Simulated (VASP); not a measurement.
# ScCu (R-3m) in VASP: a series of runs

ScCu is run at these levels: PBEsol; tasks: single point.

Program: VASP 6.6.1. These are calculated values, not measurements. Logs are shortened: lines on timing, memory, paths and dates and some standing lists are left out, and cuts for length are marked.

### Step 1. The cell of the first run

The structure is trigonal, space group R-3m (No. 166). The conventional cell has a = 3.858 Å, b = 3.858 Å, c = 8.033 Å, α = 90.00°, β = 90.00°, γ = 120.00°. Within 3.4 Å of Sc (site symmetry -3m) lie 6 Cu at 2.60 Å. Within 3.4 Å of Cu (site symmetry -3m) lie 6 Sc at 2.60 Å.

### Step 2. Single point, PBEsol

The input, INCAR:

```
SYSTEM = ScCu
ALGO = Fast
EDIFF = 1E-6
ENCUT = 520
GGA = PS
ISIF = 2
ISMEAR = 0
LASPH = .True.
LCHARG = .True.
LELF = .True.
LREAL = .False.
LVHAR = .True.
LWAVE = .False.
NBANDS = 18
NELM = 100
PREC = Accurate
SIGMA = 0.15
```

The input, KPOINTS:

```
k-points
0
Gamma
  16 16 16
  0 0 0
```

The input, POSCAR:

```
ScCu
1.0
    3.3647171242      0.6365681046      0.6365681046
    0.6365681046      3.3647171242      0.6365681046
    0.6365681046      0.6365681046      3.3647171242
Sc Cu
1 1
Direct
    0.5000000000      0.5000000000      0.5000000000
    0.0000000000      0.0000000000      0.0000000000
```

Potentials or basis: VASP PAW PBE potentials, release 64 (Sc_sv, Cu).

Command:

```bash
cat potpaw_PBE.64/Sc_sv/POTCAR potpaw_PBE.64/Cu/POTCAR > POTCAR
mpirun -np 1 vasp_std > vasp.out
```

OUTCAR:

```text
SYSTEM = ScCu
   EDIFF = 1E-6
   ENCUT = 520
   GGA = PS
   ISIF = 2
   ISMEAR = 0
   LASPH = .True.
   LREAL = .False.
   NELM = 100
   PREC = Accurate

 ion  position               nearest neighbor table
   1  0.500  0.500  0.500-   2 2.60   2 2.60   2 2.60   2 2.60   2 2.60   2 2.60
   2  0.000  0.000  0.000-   1 2.60   1 2.60   1 2.60   1 2.60   1 2.60   1 2.60

  LATTYP: Found a trigonal (rhomboedric) cell.
 ALAT       =     3.4830675029
 COS(alpha) =     0.3865030675

  Lattice vectors:

 A1 = (   3.3647171242,   0.6365681046,   0.6365681046)
 A2 = (   0.6365681046,   3.3647171242,   0.6365681046)
 A3 = (   0.6365681046,   0.6365681046,   3.3647171242)

Analysis of symmetry for initial positions (statically):
=====================================================================
 Subroutine PRICEL returns:
 Original cell was already a primitive cell.

 Routine SETGRP: Setting up the symmetry group for a
 trigonal (rhombohedral) supercell.

 Subroutine GETGRP returns: Found 12 space group operations
 (whereof 12 operations were pure point group operations)
 out of a pool of 12 trial point group operations.

The static configuration has the point symmetry D_3d.

Analysis of symmetry for dynamics (positions and initial velocities):
=====================================================================
 Subroutine PRICEL returns:
 Original cell was already a primitive cell.

 Routine SETGRP: Setting up the symmetry group for a
 trigonal (rhombohedral) supercell.

 Subroutine GETGRP returns: Found 12 space group operations
 (whereof 12 operations were pure point group operations)
 out of a pool of 12 trial point group operations.

The dynamic configuration has the point symmetry D_3d.

 Subroutine INISYM returns: Found 12 space group operations
 (whereof 12 operations are pure point group operations),
 and found     1 'primitive' translations

----------------------------------------------------------------------------------------

                                     Primitive cell

  volume of cell :      34.5186

  direct lattice vectors                    reciprocal lattice vectors
     3.364717124  0.636568105  0.636568105     0.316238260 -0.050310632 -0.050310632
     0.636568105  3.364717124  0.636568105    -0.050310632  0.316238260 -0.050310632
     0.636568105  0.636568105  3.364717124    -0.050310632 -0.050310632  0.316238260

[... 81 lines left out ...]
   ENCUT  =  520.0 eV  38.22 Ry    6.18 a.u.   6.48  6.48  6.48*2*pi/ulx,y,z
   NELM   =    100;   NELMIN=  2; NELMDL= -5     # of ELM steps
   EDIFF  = 0.1E-05   stopping-criterion for ELM
   LREAL  =      F    real-space projection
   EDIFFG = 0.1E-04   stopping-criterion for IOM
   NSW    =      0    number of steps for IOM
   IBRION =     -1    ionic relax: 0-MD 1-quasi-New 2-CG
   NFREE  =      0    steps in history (QN), initial steepest desc. (CG)
   ISIF   =      2    stress and relaxation
   ISYM   =      2    0-nonsym 1-usesym 2-fastsym
   POTIM  = 0.5000    time-step for ionic-motion
   TEBEG  =    0.0;   TEEND  =   0.0 temperature during run
   PSTRESS=    0.0 pullay stress
   NELECT =      22.0000    total number of electrons
   NUPDOWN=      -1.0000    fix difference up-down
   EMIN   =  10.00;   EMAX   =-10.00  energy-range for DOS
   EFERMI =   0.00;   METHOD = LEGACY
   ISMEAR =     0;   SIGMA  =   0.15  broadening in eV -4-tet -1-fermi 0-gaus
   EFERMI_NEDOS =   21; number of points for ismear=-14 and -15
   IALGO  =     68    algorithm
   IMIX   =      4    mixing-type and parameters
     AMIX     =   0.40;   BMIX     =  1.00
     AMIX_MAG =   1.60;   BMIX_MAG =  1.00
  volume/ion in A,a.u.               =      17.26       116.47
  Fermi-wavevector in a.u.,A,eV,Ry     =   1.408850  2.662340 27.005625  1.984857
  Thomas-Fermi vector in A             =   2.530966
   LORBIT       =      0    0 simple, 1 ext, 2 COOP (PROOUT), +10 PAW based schemes
   GGA     = PS    functional components
   LHFCALC =     F    Hartree Fock is set to
   AEXX    =    0.0000 exact exchange contribution
   IVDW    =     0    specifies the selected vdW correction
   LEPSILON=     F    determine dielectric tensor
   LRPA    =     F    only Hartree local field effects (RPA)
 non-spin polarized calculation
 RMM-DIIS sequential band-by-band and
 Gauss-broadening in eV      SIGMA  =   0.15
  energy-cutoff  :      520.00
  volume of cell :       34.52
 maximum number of plane-waves:       943
 NGX is ok and might be reduce to    28
   NGX = 13   NGY = 13   NGZ = 13

 number of electron      22.0000002 magnetization

 Free energy of the ion-electron system (eV)
  ---------------------------------------------------
  ext. energy  EPLUGINS =         0.00000000
  ---------------------------------------------------
  free energy    TOTEN  =       -10.71628549 eV

  energy without entropy =      -10.68971934  energy(sigma->0) =      -10.70300242

 E-fermi :   5.3688     XC(G=0): -11.2095

 val. band max:        5.3666394408   @ k =   0.3750   0.3125   0.1875
 cond. band min:       5.3696308999   @ k =  -0.2500   0.0625   0.0625
 fundamental gap:      0.0029914591
 Fermi energy:         5.3687887745

 k-point     1 :       0.0000    0.0000    0.0000
  band No.  band energies     occupation
      1     -43.9645      2.00000
      2     -22.6456      2.00000
      3     -22.6456      2.00000
      4     -22.6053      2.00000
      5      -1.6732      2.00000
      6       1.3078      2.00000
[... 481 lines left out ...]
      5      -1.4896      2.00000
      6       1.3106      2.00000
[... 10 lines left out ...]
     17      13.1426      0.00000
     18      14.1112      0.00000

 [... further k-points ...]

------------------------ aborting loop because EDIFF is reached ----------------------------------------

  FORCE on cell =-STRESS in cart. coord.  units (eV):
  Direction    XX          YY          ZZ          XY          YZ          ZX
  --------------------------------------------------------------------------------------
  -------------------------------------------------------------------------------------
  Total        1.2849382      1.2849382      1.2849382     -0.1994419     -0.1994419     -0.1994419
  in kB       59.6402762     59.6402762     59.6402762     -9.2570758     -9.2570758     -9.2570758
  external PRESSURE =      59.6402762 kB  Pullay stress =       0.0000000 kB

 VOLUME and BASIS-vectors are now :
 -----------------------------------------------------------------------------
  energy-cutoff  :      520.00
  volume of cell :       34.52
      direct lattice vectors                 reciprocal lattice vectors
     3.364717124  0.636568105  0.636568105     0.316238260 -0.050310632 -0.050310632
     0.636568105  3.364717124  0.636568105    -0.050310632  0.316238260 -0.050310632
     0.636568105  0.636568105  3.364717124    -0.050310632 -0.050310632  0.316238260

 POSITION                                       TOTAL-FORCE (eV/Angst)
 -----------------------------------------------------------------------------------
      2.31893      2.31893      2.31893        -0.000000      0.000000      0.000000
      0.00000      0.00000      0.00000         0.000000     -0.000000      0.000000
 -----------------------------------------------------------------------------------
    total drift:                                0.000000      0.000000      0.000000

  FREE ENERGIE OF THE ION-ELECTRON SYSTEM (eV)
  ---------------------------------------------------
  free  energy   TOTEN  =       -10.7162854904 eV

  energy  without entropy=      -10.6897193420  energy(sigma->0) =      -10.70300242
```

stdout:

```text
POSCAR found type information on POSCAR ScCu
 POSCAR found :  2 types and       2 ions
 scaLAPACK will be used
 -----------------------------------------------------------------------------
|                                                                             |
|                                                                             |
|     You enforced a specific xc type in the INCAR file but a different       |
|     I HOPE YOU KNOW WHAT YOU ARE DOING!                                     |
|                                                                             |
 -----------------------------------------------------------------------------

 LDA part: xc-table for (Slater+PW92), standard interpolation
 POSCAR, INCAR and KPOINTS ok, starting setup
 FFT: planning ... GRIDC
 FFT: planning ... GRID_SOFT
 FFT: planning ... GRID
 WAVECAR not read
 entering main loop
```

Wall time 6 min (1 thread of Oxide Virtual Turin-like, shared host); peak memory 0.34 GiB.

Results:

```
Free energy            : -10.7163 eV
Pressure               : 6.0 GPa
Band gap on the k mesh : zero (band 11 reaches 6.98 eV, above the bottom of band 12 at 4.84 eV)
```

Caveat: the PAW data sets were made with another functional, which shifts forces and pressure a little.

### Step 3. Single point, PBEsol

The input, INCAR:

```
SYSTEM = ScCu
PREC = Accurate
ENCUT = 520
EDIFF = 1E-7
ISMEAR = 0
SIGMA = 0.15
LREAL = .False.
LASPH = .True.
NELM = 60
ALGO = Fast
ISIF = 2
LWAVE = .False.
LCHARG = .True.
GGA = PS
LELF = .True.
LVHAR = .True.
NBANDS = 18
```

The input, KPOINTS:

```
Automatic mesh
0
Gamma
  16 16 16
  0 0 0
```

The input, POSCAR:

```
ScCu
1.0
    3.2578902179     -0.0778335547     -0.0778335547
   -0.0778335547      3.2578902179     -0.0778335547
   -0.0778335547     -0.0778335547      3.2578902179
Sc Cu
1 1
Direct
    0.5000000000      0.5000000000      0.5000000000
    0.0000000000      0.0000000000      0.0000000000
```

Potentials or basis: VASP PAW PBE potentials, release 64 (Sc_sv, Cu).

Command:

```bash
cat potpaw_PBE.64/Sc_sv/POTCAR potpaw_PBE.64/Cu/POTCAR > POTCAR
mpirun -np 1 vasp_std > vasp.out
```

It took 4.6 min on 1 thread of Oxide Virtual Turin-like, shared host; peak memory 0.33 GiB.

It converged, with:

```
Free energy            : -11.3945 eV
Pressure               : -3.2 GPa
Band gap on the k mesh : zero (band 11 reaches 5.92 eV, above the bottom of band 12 at 4.07 eV)
```

Stress tensor (GPa, compression positive):
```
-3.20  2.57  2.57
 2.57 -3.20  2.57
 2.57  2.57 -3.20
```

Levels at points of the mesh, in eV from the Fermi level:
```tsv
k point	band 9	band 10	band 11	band 12	band 13	band 14
(0.00, 0.00, 0.00)	-2.94	-2.94	0.55	0.55	3.17	3.17
(0.50, 0.00, 0.00)	-3.08	-2.89	-2.09	0.27	1.29	1.57
(0.50, 0.50, 0.00)	-2.66	-1.80	-0.13	0.49	0.88	2.48
(0.50, 0.50, 0.50)	-2.65	-1.52	-1.52	-1.22	3.04	3.89
```

Caveat: the PAW data sets were made with another functional, which shifts forces and pressure a little.
